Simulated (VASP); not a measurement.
# HfOs (Pm-3m) in VASP: further runs

The runs below take HfOs through single point, with LDA, r2SCAN+rVV10.

All numbers are computed with VASP 6.6.1; they aren't measurements. Logs are shortened: lines on timing, memory, paths and dates and some standing lists are left out, and cuts for length are marked.

## 1. The cell of the first run

It takes space group Pm-3m (No. 221, cubic). Conventional cell: a = 3.199 Å, b = 3.199 Å, c = 3.199 Å, α = 90.00°, β = 90.00°, γ = 90.00°. Within 3.7 Å of Hf (site symmetry m-3m) lie 8 Os at 2.77 Å and 6 Hf at 3.20 Å. Os (site symmetry m-3m) has 8 Hf at 2.77 Å and 6 Os at 3.20 Å within 3.7 Å.

## 2. Single point, LDA

INCAR reads:

```
ALGO     = Normal         # electronic algorithm
EDIFF    = 1E-6           # SCF threshold, eV
ENCUT    = 520            # plane-wave cutoff, eV
GGA      = CA             # functional
ISIF     = 2              # what is computed and relaxed
ISMEAR   = 0              # smearing method
LASPH    = True           # aspherical terms in the spheres
LCHARG   = False          # write CHGCAR
LREAL    = False          # projectors in reciprocal space
LWAVE    = False          # write WAVECAR
NBANDS   = 16             # bands
NELM     = 100            # most SCF steps
PREC     = Accurate       # precision mode
SIGMA    = 0.15           # smearing width, eV
```

KPOINTS reads:

```
k-points
0
Gamma
  8 8 8
```

POSCAR reads:

```
HfOs
1.0
    3.1988128455      0.0000000000      0.0000000000
    0.0000000000      3.1988128455      0.0000000000
    0.0000000000      0.0000000000      3.1988128455
Hf Os
1 1
Direct
    0.0000000000      0.0000000000      0.0000000000
    0.5000000000      0.5000000000      0.5000000000
```

Potentials or basis: VASP PAW LDA potentials, release 64 (Hf_pv, Os).

Launch:

```sh
$ cat potpaw_LDA.64/Hf_pv/POTCAR potpaw_LDA.64/Os/POTCAR > POTCAR
$ mpirun -np 1 vasp_std > vasp.out
```

OUTCAR:

```text
EDIFF = 1E-6
   ENCUT = 520
   GGA = CA
   ISIF = 2
   ISMEAR = 0
   LASPH = True
   LREAL = False
   NELM = 100
   PREC = Accurate

 ion  position               nearest neighbor table
   1  0.000  0.000  0.000-   2 2.77   2 2.77   2 2.77   2 2.77   2 2.77   2 2.77   2 2.77   2 2.77

   2  0.500  0.500  0.500-   1 2.77   1 2.77   1 2.77   1 2.77   1 2.77   1 2.77   1 2.77   1 2.77

  LATTYP: Found a simple cubic cell.
 ALAT       =     3.1988128455

  Lattice vectors:

 A1 = (   3.1988128455,   0.0000000000,   0.0000000000)
 A2 = (   0.0000000000,   3.1988128455,   0.0000000000)
 A3 = (   0.0000000000,   0.0000000000,   3.1988128455)

Analysis of symmetry for initial positions (statically):
=====================================================================
 Subroutine PRICEL returns:
 Original cell was already a primitive cell.

 Routine SETGRP: Setting up the symmetry group for a
 simple cubic supercell.

 Subroutine GETGRP returns: Found 48 space group operations
 (whereof 48 operations were pure point group operations)
 out of a pool of 48 trial point group operations.

The static configuration has the point symmetry O_h .

Analysis of symmetry for dynamics (positions and initial velocities):
=====================================================================
 Subroutine PRICEL returns:
 Original cell was already a primitive cell.

 Routine SETGRP: Setting up the symmetry group for a
 simple cubic supercell.

 Subroutine GETGRP returns: Found 48 space group operations
 (whereof 48 operations were pure point group operations)
 out of a pool of 48 trial point group operations.

The dynamic configuration has the point symmetry O_h .

 Subroutine INISYM returns: Found 48 space group operations
 (whereof 48 operations are pure point group operations),
 and found     1 'primitive' translations

----------------------------------------------------------------------------------------

                                     Primitive cell

  volume of cell :      32.7315

  direct lattice vectors                    reciprocal lattice vectors
     3.198812846  0.000000000  0.000000000     0.312615976  0.000000000  0.000000000
     0.000000000  3.198812846  0.000000000     0.000000000  0.312615976  0.000000000
     0.000000000  0.000000000  3.198812846     0.000000000  0.000000000  0.312615976

  length of vectors
     3.198812846  3.198812846  3.198812846     0.312615976  0.312615976  0.312615976

  position of ions in fractional coordinates (direct lattice)
     0.000000000  0.000000000  0.000000000
     0.500000000  0.500000000  0.500000000

  ion indices of the primitive-cell ions
   primitive index   ion index
                 1           1
                 2           2

----------------------------------------------------------------------------------------

 KPOINTS: k-points

Automatic generation of k-mesh.
 Grid dimensions read from file:
 generate k-points for:    8    8    8

 Generating k-lattice:

  Cartesian coordinates                     Fractional coordinates (reciprocal lattice)
     0.039076997  0.000000000  0.000000000     0.125000000  0.000000000  0.000000000
     0.000000000  0.039076997  0.000000000     0.000000000  0.125000000  0.000000000
     0.000000000  0.000000000  0.039076997     0.000000000  0.000000000  0.125000000

  Length of vectors
     0.039076997  0.039076997  0.039076997

  Shift w.r.t. Gamma in fractional coordinates (k-lattice)
     0.000000000  0.000000000  0.000000000

 Subroutine IBZKPT returns following result:
 ===========================================

 Found     35 irreducible k-points:

 Following reciprocal coordinates:
            Coordinates               Weight
  0.000000  0.000000  0.000000      1.000000
  0.125000  0.000000  0.000000      6.000000
  0.250000  0.000000  0.000000      6.000000
  0.375000  0.000000  0.000000      6.000000
  0.500000  0.000000  0.000000      3.000000
  0.125000  0.125000  0.000000     12.000000
[... 16 lines left out ...]
  0.375000  0.375000  0.125000     24.000000
  0.500000  0.375000  0.125000     24.000000
 [... further k-points ...]
   k-points           NKPTS =     35   k-points in BZ     NKDIM =     35   number of bands    NBANDS=     16
   number of dos      NEDOS =    301   number of ions     NIONS =      2
   total plane-waves  NPLWV =  13824
   dimension x,y,z NGX =    24 NGY =   24 NGZ =   24
   dimension x,y,z NGXF=    48 NGYF=   48 NGZF=   48
   ions per type =               1   1
   NGX,Y,Z   is equivalent  to a cutoff of  12.47, 12.47, 12.47 a.u.
   NGXF,Y,Z  is equivalent  to a cutoff of  24.95, 24.95, 24.95 a.u.
 SYSTEM =  unknown system
   PREC   = accura    normal or accurate (medium, high low for compatibility)
   ISTART =      0    job   : 0-new  1-cont  2-samecut
   ICHARG =      2    charge: 1-file 2-atom 10-const
   ISPIN  =      1    spin polarized calculation?
   LNONCOLLINEAR =      F non collinear calculations
   LSORBIT =      F    spin-orbit coupling
   LASPH  =      T    aspherical Exc in radial PAW
   ENCUT  =  520.0 eV  38.22 Ry    6.18 a.u.   5.95  5.95  5.95*2*pi/ulx,y,z
   NELM   =    100;   NELMIN=  2; NELMDL= -5     # of ELM steps
   EDIFF  = 0.1E-05   stopping-criterion for ELM
   LREAL  =      F    real-space projection
   EDIFFG = 0.1E-04   stopping-criterion for IOM
   NSW    =      0    number of steps for IOM
   IBRION =     -1    ionic relax: 0-MD 1-quasi-New 2-CG
   NFREE  =      0    steps in history (QN), initial steepest desc. (CG)
   ISIF   =      2    stress and relaxation
   ISYM   =      2    0-nonsym 1-usesym 2-fastsym
   POTIM  = 0.5000    time-step for ionic-motion
   TEBEG  =    0.0;   TEEND  =   0.0 temperature during run
   PSTRESS=    0.0 pullay stress
   NELECT =      18.0000    total number of electrons
   NUPDOWN=      -1.0000    fix difference up-down
   EMIN   =  10.00;   EMAX   =-10.00  energy-range for DOS
   EFERMI =   0.00;   METHOD = LEGACY
   ISMEAR =     0;   SIGMA  =   0.15  broadening in eV -4-tet -1-fermi 0-gaus
   EFERMI_NEDOS =   21; number of points for ismear=-14 and -15
   IALGO  =     38    algorithm
   IMIX   =      4    mixing-type and parameters
     AMIX     =   0.40;   BMIX     =  1.00
     AMIX_MAG =   1.60;   BMIX_MAG =  1.00
  volume/ion in A,a.u.               =      16.37       110.44
  Fermi-wavevector in a.u.,A,eV,Ry     =   1.341251  2.534598 24.476271  1.798955
  Thomas-Fermi vector in A             =   2.469500
   LORBIT       =      0    0 simple, 1 ext, 2 COOP (PROOUT), +10 PAW based schemes
   GGA     = CA    functional components
   LHFCALC =     F    Hartree Fock is set to
   AEXX    =    0.0000 exact exchange contribution
   IVDW    =     0    specifies the selected vdW correction
   LEPSILON=     F    determine dielectric tensor
   LRPA    =     F    only Hartree local field effects (RPA)
 non-spin polarized calculation
 Gauss-broadening in eV      SIGMA  =   0.15
  energy-cutoff  :      520.00
  volume of cell :       32.73
 maximum number of plane-waves:       912
 NGX is ok and might be reduce to    24
   NGX = 11   NGY = 11   NGZ = 11

 number of electron      17.9999998 magnetization

 Free energy of the ion-electron system (eV)
  ---------------------------------------------------
  ext. energy  EPLUGINS =         0.00000000
  ---------------------------------------------------
  free energy    TOTEN  =       -24.76657600 eV

  energy without entropy =      -24.76168350  energy(sigma->0) =      -24.76412975

 E-fermi :   7.5859     XC(G=0): -13.1266

 val. band max:        7.2802241097   @ k =   0.5000   0.1250   0.0000
 cond. band min:       7.6454921797   @ k =   0.3750   0.1250   0.0000
 fundamental gap:      0.3652680699
 Fermi energy:         7.5858547609

 k-point     1 :       0.0000    0.0000    0.0000
  band No.  band energies     occupation
      1     -22.6783      2.00000
      2     -22.6783      2.00000
      3     -22.6783      2.00000
      4      -1.7375      2.00000
      5       1.7921      2.00000
      6       1.7921      2.00000
[... 8 lines left out ...]
     15      15.8613      0.00000
     16      15.8613      0.00000

 k-point     2 :       0.1250    0.0000    0.0000
  band No.  band energies     occupation
      1     -22.7505      2.00000
      2     -22.6758      2.00000
      3     -22.6758      2.00000
      4      -1.3621      2.00000
      5       1.9631      2.00000
      6       2.0749      2.00000
[... 8 lines left out ...]
     15      14.7130      0.00000
     16      17.7452      0.00000

 k-point     3 :       0.2500    0.0000    0.0000
  band No.  band energies     occupation
      1     -22.9209      2.00000
      2     -22.6699      2.00000
      3     -22.6699      2.00000
      4      -0.3162      2.00000
      5       2.4529      2.00000
      6       2.7485      2.00000
[... 8 lines left out ...]
     15      13.1433      0.00000
     16      19.6453      0.00000

 k-point     4 :       0.3750    0.0000    0.0000
  band No.  band energies     occupation
      1     -23.0858      2.00000
      2     -22.6639      2.00000
      3     -22.6639      2.00000
      4       1.1549      2.00000
      5       3.1502      2.00000
      6       3.2264      2.00000
[... 8 lines left out ...]
     15      13.2569      0.00000
     16      19.6453      0.00000

 k-point     5 :       0.5000    0.0000    0.0000
  band No.  band energies     occupation
      1     -23.1527      2.00000
      2     -22.6615      2.00000
      3     -22.6615      2.00000
      4       2.3501      2.00000
      5       2.9024      2.00000
      6       3.5934      2.00000
[... 8 lines left out ...]
     15      13.7485      0.00000
     16      19.6451      0.00000

 k-point     6 :       0.1250    0.1250    0.0000
  band No.  band energies     occupation
      1     -22.7570      2.00000
      2     -22.7351      2.00000
      3     -22.6727      2.00000
      4      -1.0109      2.00000
      5       2.1633      2.00000
      6       2.3141      2.00000
[... 8 lines left out ...]
     15      15.7430      0.00000
     16      17.0663      0.00000

 k-point     7 :       0.2500    0.1250    0.0000
  band No.  band energies     occupation
      1     -22.9132      2.00000
      2     -22.7340      2.00000
      3     -22.6650      2.00000
      4      -0.0454      2.00000
      5       2.5906      2.00000
      6       2.9902      2.00000
[... 8 lines left out ...]
     15      14.2187      0.00000
     16      19.1276      0.00000

 k-point     8 :       0.3750    0.1250    0.0000
  band No.  band energies     occupation
      1     -23.0729      2.00000
      2     -22.7243      2.00000
      3     -22.6574      2.00000
      4       1.2712      2.00000
      5       3.0343      2.00000
      6       3.5283      2.00000
[... 8 lines left out ...]
     15      13.5652      0.00000
     16      19.6406      0.00000

 k-point     9 :       0.5000    0.1250    0.0000
  band No.  band energies     occupation
      1     -23.1378      2.00000
      2     -22.7202      2.00000
      3     -22.6542      2.00000
      4       2.3195      2.00000
      5       2.7703      2.00000
      6       3.7298      2.00000
[... 8 lines left out ...]
     15      13.8178      0.00000
     16      19.6411      0.00000
[... 172 lines left out ...]
 k-point    19 :       0.5000    0.1250    0.1250
  band No.  band energies     occupation
      1     -23.1249      2.00000
      2     -22.7190      2.00000
      3     -22.7089      2.00000
      4       2.4427      2.00000
      5       2.7840      2.00000
      6       3.6788      2.00000
[... 8 lines left out ...]
     15      14.0041      0.00000
     16      19.6349      0.00000

 k-point    20 :       0.2500    0.2500    0.1250
  band No.  band energies     occupation
      1     -22.9005      2.00000
      2     -22.8670      2.00000
      3     -22.7169      2.00000
      4       0.9637      2.00000
      5       3.0544      2.00000
      6       3.8258      2.00000
[... 8 lines left out ...]
     15      16.8793      0.00000
     16      17.4341      0.00000

 k-point    21 :       0.3750    0.2500    0.1250
  band No.  band energies     occupation
      1     -23.0339      2.00000
      2     -22.8631      2.00000
      3     -22.7041      2.00000
      4       1.7388      2.00000
      5       2.8893      2.00000
      6       4.2211      2.00000
[... 8 lines left out ...]
     15      15.5394      0.00000
     16      18.4384      0.00000

 k-point    22 :       0.5000    0.2500    0.1250
  band No.  band energies     occupation
      1     -23.0938      2.00000
      2     -22.8558      2.00000
      3     -22.6985      2.00000
      4       2.2382      2.00000
      5       2.5022      2.00000
      6       4.2036      2.00000
[... 8 lines left out ...]
     15      14.4867      0.00000
     16      19.4280      0.00000

 k-point    23 :       0.3750    0.3750    0.1250
  band No.  band energies     occupation
      1     -23.0132      2.00000
      2     -22.9970      2.00000
      3     -22.6896      2.00000
      4       1.8108      2.00000
      5       2.3638      2.00000
      6       4.0550      2.00000
[... 8 lines left out ...]
     15      15.6602      0.00000
     16      17.8745      0.00000

 k-point    24 :       0.5000    0.3750    0.1250
  band No.  band energies     occupation
      1     -23.0626      2.00000
      2     -22.9936      2.00000
      3     -22.6836      2.00000
      4       1.8289      2.00000
      5       2.1160      2.00000
      6       4.0239      2.00000
[... 8 lines left out ...]
     15      14.8621      0.00000
     16      18.4806      0.00000

 [... further k-points ...]
[... 5 lines left out ...]
  --------------------------------------------------------------------------------------
  -------------------------------------------------------------------------------------
  Total       -0.0569937     -0.0569937     -0.0569937     -0.0000000     -0.0000000      0.0000000
  in kB       -2.7897872     -2.7897872     -2.7897872     -0.0000000     -0.0000000      0.0000000
  external PRESSURE =      -2.7897872 kB  Pullay stress =       0.0000000 kB

 VOLUME and BASIS-vectors are now :
 -----------------------------------------------------------------------------
  energy-cutoff  :      520.00
  volume of cell :       32.73
      direct lattice vectors                 reciprocal lattice vectors
     3.198812846  0.000000000  0.000000000     0.312615976  0.000000000  0.000000000
     0.000000000  3.198812846  0.000000000     0.000000000  0.312615976  0.000000000
     0.000000000  0.000000000  3.198812846     0.000000000  0.000000000  0.312615976

 POSITION                                       TOTAL-FORCE (eV/Angst)
 -----------------------------------------------------------------------------------
      0.00000      0.00000      0.00000         0.000000      0.000000      0.000000
      1.59941      1.59941      1.59941         0.000000      0.000000      0.000000
 -----------------------------------------------------------------------------------
    total drift:                                0.000000      0.000000     -0.000000

  FREE ENERGIE OF THE ION-ELECTRON SYSTEM (eV)
  ---------------------------------------------------
  free  energy   TOTEN  =       -24.7665760045 eV

  energy  without entropy=      -24.7616835029  energy(sigma->0) =      -24.76412975
```

Run time: 14 s. Hardware: 1 thread of Intel Xeon 8259CL, shared host; peak memory 0.14 GiB.

Results:

- Free energy: -24.7666 eV
- Pressure: -0.3 GPa
- Band gap on the k mesh: zero (bands 9 and 10 overlap by 1.41 eV)

Levels at points of the mesh, in eV from the Fermi level:
| k point | band 7 | band 8 | band 9 | band 10 | band 11 | band 12 |
| --- | --- | --- | --- | --- | --- | --- |
| (0.00, 0.00, 0.00) | -1.86 | -1.86 | -1.86 | 2.35 | 2.35 | 6.10 |
| (0.50, 0.00, 0.00) | -2.01 | -2.01 | -1.28 | -0.89 | 0.94 | 1.17 |
| (0.50, 0.50, 0.00) | -3.72 | 0.32 | 0.52 | 0.93 | 0.93 | 3.18 |
| (0.50, 0.50, 0.50) | -2.31 | -2.31 | -2.31 | 0.43 | 0.43 | 4.31 |

Caveat: spin-orbit coupling is left out, which moves the levels of the heavy elements.

## 3. Single point, r2SCAN+rVV10

This run uses another cell than the first one, of 16.91 Å³/atom.

POSCAR reads:

```
HfOs
1.0
    3.2338258237      0.0000000000      0.0000000000
    0.0000000000      3.2338258237      0.0000000000
    0.0000000000      0.0000000000      3.2338258237
Hf Os
1 1
Direct
    0.0000000000      0.0000000000      0.0000000000
    0.5000000000      0.5000000000      0.5000000000
```

INCAR.step1 reads:

```
SYSTEM = HfOs
PREC = Accurate ; ENCUT = 520
ISMEAR = 0 ; SIGMA = 0.15
LREAL = .False. ; LASPH = .True.
NELM = 100 ; NBANDS = 16
GGA = PE ; ALGO = Normal
EDIFF = 1E-4 ; LWAVE = .True.
LCHARG = .False.
```

INCAR.step2 reads:

```
SYSTEM = HfOs
PREC = Accurate ; ENCUT = 520
EDIFF = 1E-7 ; ISMEAR = 0
SIGMA = 0.15 ; LREAL = .False.
LASPH = .True. ; NELM = 100
ALGO = Normal ; ISIF = 2
LWAVE = .False. ; LCHARG = .False.
METAGGA = R2SCAN ; LMIXTAU = .True.
LUSE_VDW = .True. ; IVDW_NL = 2
BPARAM = 11.95 ; CPARAM = 0.0093
NBANDS = 16 ; ISTART = 1
```

KPOINTS reads:

```
Automatic mesh
0
Gamma
  8 8 8
  0 0 0
```

Potentials or basis: VASP PAW PBE potentials, release 64 (Hf_pv, Os).

Launch:

```sh
$ cat potpaw_PBE.64/Hf_pv/POTCAR potpaw_PBE.64/Os/POTCAR > POTCAR
$ cp INCAR.step1 INCAR
$ mpirun -np 1 vasp_std > vasp.out
$ cp INCAR.step2 INCAR
$ mpirun -np 1 vasp_std > vasp.out
```

It took 98 s on 1 thread of Intel Xeon 8259CL, shared host; peak memory 0.23 GiB.

It converged, with:

| Property | Result |
| --- | --- |
| Free energy | -99.5304 eV |
| Pressure | -0.1 GPa |
| Band gap on the k mesh | zero (bands 9 and 10 overlap by 1.53 eV) |

Levels at points of the mesh, in eV from the Fermi level:
```
           k point  band 7  band 8  band 9  band 10  band 11  band 12
(0.00, 0.00, 0.00)   -1.83   -1.83   -1.83     2.73     2.73     6.28
(0.50, 0.00, 0.00)   -2.10   -2.10   -0.93    -0.92     1.15     1.42
(0.50, 0.50, 0.00)   -3.68    0.61    0.61     0.62     0.78     3.44
(0.50, 0.50, 0.50)   -2.26   -2.26   -2.26     0.73     0.73     4.47
```

Caveat: the PAW data sets were made with another functional, which shifts forces and pressure a little; spin-orbit coupling is left out, which moves the levels of the heavy elements.

The gap in the log of VASP goes by the Fermi energy; the results here count the filled bands.